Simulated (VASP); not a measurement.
# SrMg (Pm-3m) in VASP: notebook

SrMg is run at these levels: r2SCAN; tasks: single point.

Everything below comes from runs of VASP 6.6.1. Logs are shortened: lines on timing, memory, paths and dates and some standing lists are left out, and cuts for length are marked.

## 1. The cell of the first run

Symmetry: Pm-3m, No. 221, cubic system. Conventional cell: a = 3.900 Å, b = 3.900 Å, c = 3.900 Å, α = 90.00°, β = 90.00°, γ = 90.00°. Within 4.4 Å of Sr (site symmetry m-3m) lie 8 Mg at 3.38 Å and 6 Sr at 3.90 Å. Within 4.4 Å of Mg (site symmetry m-3m) lie 8 Sr at 3.38 Å and 6 Mg at 3.90 Å.

## 2. Single point, r2SCAN

Contents of POSCAR:

```
SrMg
1.0
    3.9000000000      0.0000000000      0.0000000000
    0.0000000000      3.9000000000      0.0000000000
    0.0000000000      0.0000000000      3.9000000000
Sr Mg
1 1
Direct
    0.5000000000      0.5000000000      0.5000000000
    0.0000000000      0.0000000000      0.0000000000
```

Contents of INCAR.step1:

```
SYSTEM = SrMg
PREC     = Accurate       ! precision mode
ENCUT    = 520            ! plane-wave cutoff, eV
ISMEAR   = 0              ! smearing method
SIGMA    = 0.1            ! smearing width, eV
LREAL    = .FALSE.        ! projectors in reciprocal space
LASPH    = .TRUE.         ! aspherical terms in the spheres
NELM     = 60             ! most SCF steps
NBANDS   = 13             ! bands
GGA      = PE             ! functional
ALGO     = Normal         ! electronic algorithm
EDIFF    = 1E-4           ! SCF threshold, eV
LWAVE    = .TRUE.         ! write WAVECAR
LCHARG   = .FALSE.        ! write CHGCAR
```

Contents of INCAR.step2:

```
SYSTEM = SrMg
PREC     = Accurate       ! precision mode
ENCUT    = 520            ! plane-wave cutoff, eV
EDIFF    = 1E-7           ! SCF threshold, eV
ISMEAR   = 0              ! smearing method
SIGMA    = 0.1            ! smearing width, eV
LREAL    = .FALSE.        ! projectors in reciprocal space
LASPH    = .TRUE.         ! aspherical terms in the spheres
NELM     = 60             ! most SCF steps
ALGO     = Normal         ! electronic algorithm
ISIF     = 2              ! what is computed and relaxed
LWAVE    = .FALSE.        ! write WAVECAR
LCHARG   = .FALSE.        ! write CHGCAR
METAGGA  = R2SCAN         ! meta-GGA
LMIXTAU  = .TRUE.       
NBANDS   = 13             ! bands
ISTART   = 1
```

Contents of KPOINTS:

```
Automatic mesh
0
G
  1 1 1
  0 0 0
```

Potentials or basis: VASP PAW PBE potentials, release 64 (Sr_sv, Mg).

On the command line:

```
cat potpaw_PBE.64/Sr_sv/POTCAR potpaw_PBE.64/Mg/POTCAR > POTCAR
cp INCAR.step1 INCAR
mpirun -np 1 vasp_gam > vasp.out
cp INCAR.step2 INCAR
mpirun -np 1 vasp_gam > vasp.out
```

OUTCAR:

```text
SYSTEM = SrMg
   PREC = Accurate
   ENCUT = 520
   EDIFF = 1E-7
   ISMEAR = 0
   LREAL = .FALSE.
   LASPH = .TRUE.
   NELM = 60
   ISIF = 2
   METAGGA = R2SCAN
   ISTART = 1

 ion  position               nearest neighbor table
   1  0.500  0.500  0.500-   2 3.38   2 3.38   2 3.38   2 3.38   2 3.38   2 3.38   2 3.38   2 3.38

   2  0.000  0.000  0.000-   1 3.38   1 3.38   1 3.38   1 3.38   1 3.38   1 3.38   1 3.38   1 3.38

  LATTYP: Found a simple cubic cell.
 ALAT       =     3.9000000000

  Lattice vectors:

 A1 = (   3.9000000000,   0.0000000000,   0.0000000000)
 A2 = (   0.0000000000,   3.9000000000,   0.0000000000)
 A3 = (   0.0000000000,   0.0000000000,   3.9000000000)

Analysis of symmetry for initial positions (statically):
=====================================================================
 Subroutine PRICEL returns:
 Original cell was already a primitive cell.

 Routine SETGRP: Setting up the symmetry group for a
 simple cubic supercell.

 Subroutine GETGRP returns: Found 48 space group operations
 (whereof 48 operations were pure point group operations)
 out of a pool of 48 trial point group operations.

The static configuration has the point symmetry O_h .

Analysis of symmetry for dynamics (positions and initial velocities):
=====================================================================
 Subroutine PRICEL returns:
 Original cell was already a primitive cell.

 Routine SETGRP: Setting up the symmetry group for a
 simple cubic supercell.

 Subroutine GETGRP returns: Found 48 space group operations
 (whereof 48 operations were pure point group operations)
 out of a pool of 48 trial point group operations.

The dynamic configuration has the point symmetry O_h .

 Subroutine INISYM returns: Found 48 space group operations
 (whereof 48 operations are pure point group operations),
 and found     1 'primitive' translations

----------------------------------------------------------------------------------------

                                     Primitive cell

  volume of cell :      59.3190

  direct lattice vectors                    reciprocal lattice vectors
     3.900000000  0.000000000  0.000000000     0.256410256  0.000000000  0.000000000
     0.000000000  3.900000000  0.000000000     0.000000000  0.256410256  0.000000000
     0.000000000  0.000000000  3.900000000     0.000000000  0.000000000  0.256410256

  length of vectors
     3.900000000  3.900000000  3.900000000     0.256410256  0.256410256  0.256410256

  position of ions in fractional coordinates (direct lattice)
     0.500000000  0.500000000  0.500000000
     0.000000000  0.000000000  0.000000000

  ion indices of the primitive-cell ions
   primitive index   ion index
                 1           1
                 2           2

----------------------------------------------------------------------------------------

 KPOINTS: Automatic mesh

Automatic generation of k-mesh.
 Grid dimensions read from file:
 generate k-points for:    1    1    1

 Generating k-lattice:

  Cartesian coordinates                     Fractional coordinates (reciprocal lattice)
     0.256410256  0.000000000  0.000000000     1.000000000  0.000000000  0.000000000
     0.000000000  0.256410256  0.000000000     0.000000000  1.000000000  0.000000000
     0.000000000  0.000000000  0.256410256     0.000000000  0.000000000  1.000000000

  Length of vectors
     0.256410256  0.256410256  0.256410256

  Shift w.r.t. Gamma in fractional coordinates (k-lattice)
     0.000000000  0.000000000  0.000000000

 Subroutine IBZKPT returns following result:
 ===========================================

 Found      1 irreducible k-points:

 Following reciprocal coordinates:
            Coordinates               Weight
  0.000000  0.000000  0.000000      1.000000
   k-points           NKPTS =      1   k-points in BZ     NKDIM =      1   number of bands    NBANDS=     13
   number of dos      NEDOS =    301   number of ions     NIONS =      2
   total plane-waves  NPLWV =  27000
   dimension x,y,z NGX =    30 NGY =   30 NGZ =   30
   dimension x,y,z NGXF=    60 NGYF=   60 NGZF=   60
   ions per type =               1   1
   NGX,Y,Z   is equivalent  to a cutoff of  12.79, 12.79, 12.79 a.u.
   NGXF,Y,Z  is equivalent  to a cutoff of  25.58, 25.58, 25.58 a.u.
 SYSTEM =  SrMg
   PREC   = accura    normal or accurate (medium, high low for compatibility)
   ISTART =      1    job   : 0-new  1-cont  2-samecut
   ICHARG =      0    charge: 1-file 2-atom 10-const
   ISPIN  =      1    spin polarized calculation?
   LNONCOLLINEAR =      F non collinear calculations
   LSORBIT =      F    spin-orbit coupling
   LASPH  =      T    aspherical Exc in radial PAW
   ENCUT  =  520.0 eV  38.22 Ry    6.18 a.u.   7.25  7.25  7.25*2*pi/ulx,y,z
   NELM   =     60;   NELMIN=  2; NELMDL=  0     # of ELM steps
   EDIFF  = 0.1E-06   stopping-criterion for ELM
   LREAL  =      F    real-space projection
   EDIFFG = 0.1E-05   stopping-criterion for IOM
   NSW    =      0    number of steps for IOM
   IBRION =     -1    ionic relax: 0-MD 1-quasi-New 2-CG
   NFREE  =      0    steps in history (QN), initial steepest desc. (CG)
   ISIF   =      2    stress and relaxation
   ISYM   =      2    0-nonsym 1-usesym 2-fastsym
   POTIM  = 0.5000    time-step for ionic-motion
   TEBEG  =    0.0;   TEEND  =   0.0 temperature during run
   PSTRESS=    0.0 pullay stress
   NELECT =      12.0000    total number of electrons
   NUPDOWN=      -1.0000    fix difference up-down
   EMIN   =  10.00;   EMAX   =-10.00  energy-range for DOS
   EFERMI =   0.00;   METHOD = LEGACY
   ISMEAR =     0;   SIGMA  =   0.10  broadening in eV -4-tet -1-fermi 0-gaus
   EFERMI_NEDOS =   21; number of points for ismear=-14 and -15
   IALGO  =     38    algorithm
   IMIX   =      4    mixing-type and parameters
     AMIX     =   0.40;   BMIX     =  1.00
     AMIX_MAG =   1.60;   BMIX_MAG =  1.00
  volume/ion in A,a.u.               =      29.66       200.15
  Fermi-wavevector in a.u.,A,eV,Ry     =   0.961031  1.816085 12.566071  0.923580
  Thomas-Fermi vector in A             =   2.090367
   LORBIT       =      0    0 simple, 1 ext, 2 COOP (PROOUT), +10 PAW based schemes
   METAGGA = R2SCAN    functional components
   LHFCALC =     F    Hartree Fock is set to
   AEXX    =    0.0000 exact exchange contribution
   IVDW    =     0    specifies the selected vdW correction
   LEPSILON=     F    determine dielectric tensor
   LRPA    =     F    only Hartree local field effects (RPA)
 non-spin polarized calculation
 Gauss-broadening in eV      SIGMA  =   0.10
  energy-cutoff  :      520.00
  volume of cell :       59.32
 maximum number of plane-waves:       788
 NGX is ok and might be reduce to    30
   NGX = 15   NGY = 15   NGZ = 15

 number of electron      12.0000000 magnetization

 Free energy of the ion-electron system (eV)
  ---------------------------------------------------
  ext. energy  EPLUGINS =         0.00000000
  ---------------------------------------------------
  free energy    TOTEN  =       -20.02562712 eV

  energy without entropy =      -19.91278921  energy(sigma->0) =      -19.96920817

 E-fermi :   3.7154     XC(G=0):  -9.0775

 val. band max:        3.7153569419   @ k =   0.0000   0.0000   0.0000
 cond. band min:       3.7153571468   @ k =   0.0000   0.0000   0.0000
 fundamental gap:      0.0000002049
 Fermi energy:         3.7153570443

 k-point     1 :       0.0000    0.0000    0.0000
  band No.  band energies     occupation
      1     -32.6222      2.00000
      2     -14.0589      2.00000
      3     -14.0589      2.00000
      4     -14.0589      2.00000
      5      -2.8441      2.00000
      6       3.7154      1.00000
      7       3.7154      1.00000
      8       7.4250      0.00000
      9       7.4250      0.00000
     10       7.4250      0.00000
     11       9.3865      0.00000
     12       9.3865      0.00000
     13       9.3865      0.00000

------------------------ aborting loop because EDIFF is reached ----------------------------------------

  FORCE on cell =-STRESS in cart. coord.  units (eV):
  Direction    XX          YY          ZZ          XY          YZ          ZX
  --------------------------------------------------------------------------------------
  -------------------------------------------------------------------------------------
  Total       -1.0856220     -1.0856220     -1.0856220     -0.0000000     -0.0000000      0.0000000
  in kB      -29.3221207    -29.3221207    -29.3221207     -0.0000000     -0.0000000      0.0000000
  external PRESSURE =     -29.3221207 kB  Pullay stress =       0.0000000 kB

 VOLUME and BASIS-vectors are now :
 -----------------------------------------------------------------------------
  energy-cutoff  :      520.00
  volume of cell :       59.32
      direct lattice vectors                 reciprocal lattice vectors
     3.900000000  0.000000000  0.000000000     0.256410256  0.000000000  0.000000000
     0.000000000  3.900000000  0.000000000     0.000000000  0.256410256  0.000000000
     0.000000000  0.000000000  3.900000000     0.000000000  0.000000000  0.256410256

 POSITION                                       TOTAL-FORCE (eV/Angst)
 -----------------------------------------------------------------------------------
      1.95000      1.95000      1.95000         0.000000      0.000000      0.000000
      0.00000      0.00000      0.00000         0.000000      0.000000      0.000000
 -----------------------------------------------------------------------------------
    total drift:                                0.000000      0.000000      0.000000

  FREE ENERGIE OF THE ION-ELECTRON SYSTEM (eV)
  ---------------------------------------------------
  free  energy   TOTEN  =       -20.0256271244 eV

  energy  without entropy=      -19.9127892077  energy(sigma->0) =      -19.96920817
```

Run time: 11 s. Hardware: 1 thread of Intel Xeon 6975P-C (Granite Rapids), shared host; peak memory 0.16 GiB.

What came out:

```yaml
Free_energy: -20.0256 eV
Pressure: -2.9 GPa
Band_gap_on_the_k_mesh: zero (filled and empty bands touch)
```

Caveat: the k points lie up to 1.61 Å⁻¹ apart; the PAW data sets were made with another functional, which shifts forces and pressure a little.

## 3. Single point, r2SCAN

POSCAR is that of step 2.

Contents of INCAR.step1:

```
  PREC = Accurate
  ENCUT = 520
  ISMEAR = 0
  SIGMA = 0.1
  LREAL = F
  LASPH = T
  NELM = 60
  NBANDS = 13
  GGA = PE
  ALGO = Normal
  EDIFF = 1E-4
  LWAVE = T
  LCHARG = F
```

Contents of INCAR.step2:

```
  PREC = Accurate
  ENCUT = 520
  EDIFF = 1E-7
  ISMEAR = 0
  SIGMA = 0.1
  LREAL = F
  LASPH = T
  NELM = 60
  ALGO = Normal
  ISIF = 2
  LWAVE = F
  LCHARG = F
  METAGGA = R2SCAN
  LMIXTAU = T
  NBANDS = 13
  ISTART = 1
```

Contents of KPOINTS:

```
regular mesh
0
Gamma
  2 2 2
```

Potentials or basis: VASP PAW PBE potentials, release 64 (Sr_sv, Mg).

On the command line:

```
cat potpaw_PBE.64/Sr_sv/POTCAR potpaw_PBE.64/Mg/POTCAR > POTCAR
cp INCAR.step1 INCAR
mpirun -np 1 vasp_std > vasp.out
cp INCAR.step2 INCAR
mpirun -np 1 vasp_std > vasp.out
```

It took 14 s on 1 thread of Intel Xeon 6975P-C (Granite Rapids), shared host; peak memory 0.17 GiB.

It converged, with:

| Quantity | Value |
| --- | --- |
| Free energy | -19.1906 eV |
| Pressure | 6.0 GPa |
| Band gap on the k mesh | zero (bands 6 and 7 overlap by 1.75 eV) |

Levels at points of the mesh, in eV from the Fermi level:
```csv
k point,band 3,band 4,band 5,band 6,band 7,band 8
"(0.00, 0.00, 0.00)",-18.53,-18.53,-5.61,0.72,0.72,4.60
"(0.50, 0.00, 0.00)",-18.50,-18.50,-2.91,-2.62,1.90,2.46
"(0.50, 0.50, 0.00)",-18.77,-18.47,-2.61,0.00,0.00,0.56
"(0.50, 0.50, 0.50)",-18.73,-18.73,-1.03,-1.03,-1.03,1.41
```

Caveat: the k points lie up to 0.81 Å⁻¹ apart, too coarse for converged energies and pressures of a metal; the PAW data sets were made with another functional, which shifts forces and pressure a little.

## 4. Single point, r2SCAN

POSCAR is that of step 3.

Contents of INCAR.step1:

```
SYSTEM = SrMg
  PREC = Accurate
  ENCUT = 520
  ISMEAR = 0
  SIGMA = 0.1
  LREAL = .False.
  LASPH = .True.
  NELM = 80
  NBANDS = 13
  GGA = PE
  ALGO = Normal
  EDIFF = 1E-4
  LWAVE = .True.
  LCHARG = .False.
```

Contents of INCAR.step2:

```
SYSTEM = SrMg
  PREC = Accurate
  ENCUT = 520
  EDIFF = 1E-6
  ISMEAR = 0
  SIGMA = 0.1
  LREAL = .False.
  LASPH = .True.
  NELM = 80
  ALGO = Normal
  ISIF = 2
  LWAVE = .False.
  LCHARG = .False.
  METAGGA = R2SCAN
  LMIXTAU = .True.
  NBANDS = 13
  ISTART = 1
```

Contents of KPOINTS:

```
regular mesh
0
Gamma
  4 4 4
  0 0 0
```

Potentials or basis: VASP PAW PBE potentials, release 64 (Sr_sv, Mg).

On the command line:

```
cat potpaw_PBE.64/Sr_sv/POTCAR potpaw_PBE.64/Mg/POTCAR > POTCAR
cp INCAR.step1 INCAR
mpirun -np 1 vasp_std > vasp.out
cp INCAR.step2 INCAR
mpirun -np 1 vasp_std > vasp.out
```

OUTCAR:

```text
SYSTEM = SrMg
   PREC = Accurate
   ENCUT = 520
   EDIFF = 1E-6
   ISMEAR = 0
   LREAL = .False.
   LASPH = .True.
   NELM = 80
   ISIF = 2
   METAGGA = R2SCAN
   ISTART = 1

 ion  position               nearest neighbor table
   1  0.500  0.500  0.500-   2 3.38   2 3.38   2 3.38   2 3.38   2 3.38   2 3.38   2 3.38   2 3.38

   2  0.000  0.000  0.000-   1 3.38   1 3.38   1 3.38   1 3.38   1 3.38   1 3.38   1 3.38   1 3.38

  LATTYP: Found a simple cubic cell.
 ALAT       =     3.9000000000

  Lattice vectors:
[... 333 lines left out ...]

  FORCE on cell =-STRESS in cart. coord.  units (eV):
  Direction    XX          YY          ZZ          XY          YZ          ZX
  --------------------------------------------------------------------------------------
  -------------------------------------------------------------------------------------
  Total        2.6454190      2.6454190      2.6454190     -0.0000000      0.0000000     -0.0000000
  in kB       71.4514789     71.4514789     71.4514789     -0.0000000      0.0000000     -0.0000000
  external PRESSURE =      71.4514789 kB  Pullay stress =       0.0000000 kB

 VOLUME and BASIS-vectors are now :
 -----------------------------------------------------------------------------
  energy-cutoff  :      520.00
  volume of cell :       59.32
      direct lattice vectors                 reciprocal lattice vectors
     3.900000000  0.000000000  0.000000000     0.256410256  0.000000000  0.000000000
     0.000000000  3.900000000  0.000000000     0.000000000  0.256410256  0.000000000
     0.000000000  0.000000000  3.900000000     0.000000000  0.000000000  0.256410256

 POSITION                                       TOTAL-FORCE (eV/Angst)
 -----------------------------------------------------------------------------------
      1.95000      1.95000      1.95000         0.000000      0.000000      0.000000
      0.00000      0.00000      0.00000         0.000000      0.000000      0.000000
 -----------------------------------------------------------------------------------
    total drift:                                0.000000      0.000000      0.000000

  FREE ENERGIE OF THE ION-ELECTRON SYSTEM (eV)
  ---------------------------------------------------
  free  energy   TOTEN  =       -18.9551038177 eV

  energy  without entropy=      -18.9379860679  energy(sigma->0) =      -18.94654494
```

OUTCAR.step1:

```text
SYSTEM = SrMg
   PREC = Accurate
   ENCUT = 520
   ISMEAR = 0
   LREAL = .False.
   LASPH = .True.
[... 366 lines left out ...]
      1.95000      1.95000      1.95000         0.000000      0.000000      0.000000
      0.00000      0.00000      0.00000         0.000000      0.000000      0.000000
 -----------------------------------------------------------------------------------
    total drift:                                0.000000      0.000000      0.000000

  FREE ENERGIE OF THE ION-ELECTRON SYSTEM (eV)
  ---------------------------------------------------
  free  energy   TOTEN  =        -2.9006788481 eV

  energy  without entropy=       -2.8855390316  energy(sigma->0) =       -2.89310894
```

Wall time 20 s (1 thread of Intel Xeon 6975P-C (Granite Rapids), shared host); peak memory 0.17 GiB.

Results:

| Item | Value |
| --- | --- |
| Free energy | -18.9551 eV |
| Pressure | 7.1 GPa |
| Band gap on the k mesh | zero (bands 6 and 7 overlap by 1.71 eV) |

Levels at points of the mesh, in eV from the Fermi level:
| k point | band 4 | band 5 | band 6 | band 7 | band 8 | band 9 |
| --- | --- | --- | --- | --- | --- | --- |
| (0.00, 0.00, 0.00) | -18.44 | -5.71 | 0.63 | 0.63 | 4.53 | 4.53 |
| (0.50, 0.00, 0.00) | -18.41 | -3.01 | -2.72 | 1.81 | 2.46 | 2.46 |
| (0.50, 0.50, 0.00) | -18.38 | -2.68 | -0.09 | -0.09 | 0.47 | 3.44 |
| (0.50, 0.50, 0.50) | -18.65 | -1.08 | -1.08 | -1.08 | 1.29 | 3.95 |

Caveat: the k points lie up to 0.40 Å⁻¹ apart, too coarse for converged energies and pressures of a metal; the PAW data sets were made with another functional, which shifts forces and pressure a little.

## 5. Single point, r2SCAN

POSCAR is that of step 4.

Contents of INCAR.step1:

```
PREC = Accurate ; ENCUT = 520
ISMEAR = 0 ; SIGMA = 0.1
LREAL = F ; LASPH = T
NELM = 80 ; NBANDS = 13
GGA = PE ; ALGO = Normal
EDIFF = 1E-4 ; LWAVE = T
LCHARG = F
```

Contents of INCAR.step2:

```
PREC = Accurate ; ENCUT = 520
EDIFF = 1E-7 ; ISMEAR = 0
SIGMA = 0.1 ; LREAL = F
LASPH = T ; NELM = 80
ALGO = Normal ; ISIF = 2
LWAVE = F ; LCHARG = F
METAGGA = R2SCAN ; LMIXTAU = T
NBANDS = 13 ; ISTART = 1
```

Contents of KPOINTS:

```
regular mesh
0
Gamma
  6 6 6
```

On the command line:

```
cat potpaw_PBE.64/Sr_sv/POTCAR potpaw_PBE.64/Mg/POTCAR > POTCAR
cp INCAR.step1 INCAR
mpirun -np 1 vasp_std > vasp.out
cp INCAR.step2 INCAR
mpirun -np 1 vasp_std > vasp.out
```

Wall time 32 s (1 thread of Intel Xeon 6975P-C (Granite Rapids), shared host); peak memory 0.17 GiB.

It converged, with:

```
Free energy            : -19.0986 eV
Pressure               : 6.4 GPa
Band gap on the k mesh : zero (bands 6 and 7 overlap by 1.74 eV)
```

Levels at points of the mesh, in eV from the Fermi level:
```csv
k point,band 3,band 4,band 5,band 6,band 7,band 8,band 9,band 10
"(0.00, 0.00, 0.00)",-18.15,-18.15,-5.42,0.95,0.95,4.82,4.82,4.82
"(0.50, 0.00, 0.00)",-18.12,-18.12,-2.71,-2.42,2.13,2.74,2.74,5.62
"(0.50, 0.50, 0.00)",-18.40,-18.09,-2.39,0.21,0.21,0.78,3.72,3.72
"(0.50, 0.50, 0.50)",-18.36,-18.36,-0.79,-0.79,-0.79,1.59,4.26,4.26
```

Caveat: the cell stands under pressure; the PAW data sets were made with another functional, which shifts forces and pressure a little.

## 6. Summary

| k mesh | gap on the mesh (eV) | pressure (GPa) |
| --- | --- | --- |
| 1 × 1 × 1 | none | -2.9 |
| 2 × 2 × 2 | none | 6.0 |
| 4 × 4 × 4 | none | 7.1 |
| 6 × 6 × 6 | none | 6.4 |

Alike in all rows: task single point; level r2SCAN; potentials or basis VASP PAW PBE potentials, release 64 (Sr_sv, Mg); no spin polarisation; cell as given; cutoff (eV) 520; smearing gaussian 0.1 eV.

Caveats: some runs use coarse meshes; the PAW data sets were made with another functional, which shifts forces and pressure a little; the cell stands under pressure (at least some runs).

Total energies depend on the potentials used, so only differences within one code and one set of settings carry meaning.
